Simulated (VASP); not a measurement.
# MnSb: the relaxed cell at several levels, part 3 of 3

Aim: relax MnSb at several levels and hold each cell against experiment. LASPH is on for some levels and off for others; the table marks which. The start is a cell from a database of measured crystal structures.

VASP 6.6.1, plane waves and PAW; the level of theory is named at each step.

Still holding for the runs below: The magnetic state follows from one typed start and may not be the lowest. The k-mesh is coarse for a metal.

So far. Step 3 (Relaxation with LDA): It ends at 16.62 Å³/atom, -22.0 % from the start, with 0.05 GPa left. The conventional cell has a = 4.036 and c = 4.713 Å. The moments are lost on the way, which shrinks a magnet's cell; a magnetic solution may have been missed. That is far more than a functional's usual error. Step 4 (Relaxation with r2SCAN): It ends at 21.45 Å³/atom, +0.7 % from the start, with -0.07 GPa left. The conventional cell has a = 4.151 and c = 5.747 Å. The largest moment is 3.79 μB.

## Step 5: Relaxation with PBE + D3(BJ)

This step: PBE with D3(BJ), spin-polarised from a ferromagnetic start; plane waves and PAW (Mn_pv, Sb) (VASP 6.6.1).

A dispersion term adds the long-range attraction that semilocal functionals lack. D3 with Becke-Johnson damping keeps a finite attraction at short range.

The input, INCAR:

```
SYSTEM = MnSb
PREC = Accurate
ENCUT = 520
EDIFF = 1E-06
NELM = 100
ISMEAR = -1
SIGMA = 0.05
LREAL = .FALSE.
ALGO = Normal
GGA = PE
IVDW = 12
NBANDS = 26
ISPIN = 2
MAGMOM = 4 4 0 0
LMAXMIX = 4
LORBIT = 11
LWAVE = .FALSE.
LCHARG = .FALSE.
KPAR = 2
IBRION = 2
NSW = 60
ISIF = 3
EDIFFG = -0.01
```

The input, POSCAR:

```
MnSb
1.0
    4.1200000000      0.0000000000      0.0000000000
   -2.0600000000      3.5680246636      0.0000000000
    0.0000000000      0.0000000000      5.7950000000
Mn Sb
2 2
Direct
    0.0000000000      0.0000000000      0.0000000000
    0.0000000000      0.0000000000      0.5000000000
    0.3333333333      0.6666666667      0.2500000000
    0.6666666667      0.3333333333      0.7500000000
```

The input, KPOINTS:

```
Automatic mesh
0
Gamma
6 6 4
0 0 0
```

The projector-augmented-wave data sets are Mn_pv and Sb (PBE family, release 64).

On the command line:

```console
$ mpirun -np 2 vasp_std
```

What it wrote:

```text
[... set-up lines as in an earlier step ...]
 entering main loop
       N       E                     dE             d eps       ncg     rms          rms(c)
[... 15 cycles as in an earlier step ...]
   1 F= -.27908669E+02 E0= -.27900972E+02  d E =-.279087E+02  mag=     6.6714
[...]
2 F= -.28060610E+02 E0= -.28048212E+02  d E =-.151941E+00  mag=     5.9441
[...]
3 F= -.28060609E+02 E0= -.28048210E+02  d E =-.151940E+00  mag=     5.9439
[...]
4 F= -.28061022E+02 E0= -.28048522E+02  d E =-.412743E-03  mag=     5.9460
[...]
5 F= -.28061161E+02 E0= -.28048490E+02  d E =-.551759E-03  mag=     5.9483
[...]
reached required accuracy - stopping structural energy minimisation
```

The job ended after 59 s (2 MPI ranks of Intel Xeon 6975P-C (Granite Rapids), shared host; peak memory 0.59 GiB; 1.9 min of CPU time).

OUTCAR, selected parts (step 5):

```text
 Edisp (eV)   -1.74816

 Edisp (eV)   -1.74714

  Total      -0.00257    -0.00257     0.01651     0.00000     0.00000     0.00000
  in kB      -0.05376    -0.05376     0.34479     0.00000     0.00000     0.00000
  external pressure =        0.08 kB  Pullay stress =        0.00 kB

 POSITION                                       TOTAL-FORCE (eV/Angst)
 -----------------------------------------------------------------------------------
      0.00000      0.00000      0.00000        -0.000000     -0.000000     -0.000000
      0.00000      0.00000      2.76409        -0.000000     -0.000000     -0.000000
     -0.00000      2.31107      1.38204         0.000000     -0.000000     -0.000000
      2.00144      1.15553      4.14613        -0.000000      0.000000      0.000000
 -----------------------------------------------------------------------------------
    total drift:                                0.000000     -0.000000      0.000000

  FREE ENERGIE OF THE ION-ELECTRON SYSTEM (eV)
  ---------------------------------------------------
  free  energy   TOTEN  =       -28.0611607702 eV

  energy  without entropy=      -28.0358193178  energy(sigma->0) =      -28.04849004

 magnetization (x)
# of ion       s       p       d       tot
------------------------------------------
    1        0.032   0.028   2.953   3.013
    2        0.032   0.028   2.953   3.013
    3       -0.001  -0.119   0.006  -0.114
    4       -0.001  -0.119   0.006  -0.114
--------------------------------------------------
tot          0.061  -0.181   5.918   5.798

[... 2 parts as in an earlier step ...]

[... 2 further parts left out ...]
[key lines of the parts left out:]
E-fermi :   9.1041
```

Step by step:

```tsv
step	energy less that of the first step (eV)	largest force (eV/Å)	pressure (GPa)	volume (Å³)
1	0.0000	0.0000	-5.40	85.19
2	-0.1519	0.0000	0.03	76.64
3	-0.1519	0.0000	0.07	76.63
4	-0.1524	0.0000	0.05	76.67
5	-0.1525	0.0000	0.01	76.71
```

```tsv
conventional cell, symmetrised	before	after	change
a (Å)	4.120	4.003	-2.8 %
b (Å)	4.120	4.003	-2.8 %
c (Å)	5.795	5.528	-4.6 %
volume (Å³/atom)	21.30	19.18	-10.0 %
```

The relaxed structure:

```cif
data_structure
_symmetry_space_group_name_H-M 'P 1'
_symmetry_Int_Tables_number 1
_cell_length_a 4.0029
_cell_length_b 4.0029
_cell_length_c 5.5282
_cell_angle_alpha 90.000
_cell_angle_beta 90.000
_cell_angle_gamma 120.000
_cell_volume 76.71
loop_
_atom_site_label
_atom_site_type_symbol
_atom_site_fract_x
_atom_site_fract_y
_atom_site_fract_z
_atom_site_occupancy
Mn1 Mn 0.00000 0.00000 0.00000 1
Mn2 Mn 0.00000 0.00000 0.50000 1
Sb3 Sb 0.33333 0.66667 0.25000 1
Sb4 Sb 0.66667 0.33333 0.75000 1
```

Spin moment in the PAW sphere by atom:

```tsv
atom	spin moment in the PAW sphere (μB)
Mn1	3.01
Mn2	3.01
Sb3	-0.11
Sb4	-0.11
```

It ends at 19.18 Å³/atom, -10.0 % from the start, with 0.01 GPa left. The conventional cell has a = 4.003 and c = 5.528 Å. The largest moment is 3.01 μB. Against plain PBE, the dispersion term moves a by -2.3 % and c by -1.7 %.

## Step 6: The cells as a table

This step: relaxed cells at several levels; plane waves and PAW (VASP 6.6.1).

No new run; the numbers come from the runs before.

Lengths are those of the conventional cell; cost is the wall time of each run, as given at its step, times its ranks, without the set-up around it; LASPH differs between rows, which moves results and costs too. Results by level, by row:

```tsv
level	volume (Å³/atom)	change from the start (%)	a (Å)	c (Å)	largest site moment (μB)	cost (core minutes)	LASPH
PBE	20.47	-3.9	4.099	5.626	3.28	2.6	off
LDA	16.62	-22	4.036	4.713	0	5.63	off
r2SCAN	21.45	0.7	4.151	5.747	3.794	8.37	on
PBE + D3(BJ)	19.18	-10	4.003	5.528	3.013	1.97	off
```

## Step 7: Outcome

```json
{
  "volume, PBE": "20.47 Å³/atom",
  "volume, LDA": "16.62 Å³/atom",
  "volume, r2SCAN": "21.45 Å³/atom",
  "volume, PBE + D3(BJ)": "19.18 Å³/atom"
}
```

**Reading.** For MnSb the levels give volumes between 16.62 Å³/atom (LDA) and 21.45 Å³/atom (r2SCAN), a spread of 29.0 %, while the cost of the finished runs spans a factor of 4.3. Against the volume of the start, a cell from experiment, r2SCAN comes nearest (+0.7 %) and LDA lies farthest (-22.0 %); thermal expansion is in that cell alone. Within 2 % of it: r2SCAN. The costs hold the number of ionic steps as well as the price of the functional. Against the listed lengths the levels give a from -2.8 % to +0.8 % and c from -18.7 % to -0.8 %. LDA ended without moments and the others with them, so the comparison mixes magnetic states. Adding D3(BJ) to PBE changes the volume by -6.3 % (a by -2.3 % and c by -1.7 %). Within 0.02 Å all end in space group P6_3/mmc; the runs can't lower the symmetry of the start. The k-sampling is coarse for a metal, so the Fermi level, moments, pressures and the shape of the cell carry errors. Only the typed magnetic starts were tried, so the magnetic ground state may differ and with it the other results. LASPH is on for some levels and off for others, so differences between them are not the functional's alone. The largest site moment differs between levels, from 0.00 μB (LDA) to 3.79 μB (r2SCAN); larger moments and larger volumes go together in magnets, so the two can't be judged apart. Each is a single relaxation on the plane waves of the start cell, so larger changes of volume carry a basis-set error that was not tested here. Zero-point and thermal expansion are not included.

[Lines on the potential files, build, host, timing and source positions are cut from VASP's logs without a mark.]

[Logs are printed without paths, hosts, clocks, repeated set-up lines and the standing remarks that a program may print on its own settings, such as how far it seeks lower states.]

[Hosts, paths, dates, database ids (printed as entryN), source tags and the programs' standing remarks are cut or masked in the printed files.]

[A measured line is paired with the nearest computed mode of its activity, which favours agreement.]

[In band tables of VASP the shares of atoms and orbitals are scaled to a sum of 1 inside the atoms' spheres.]
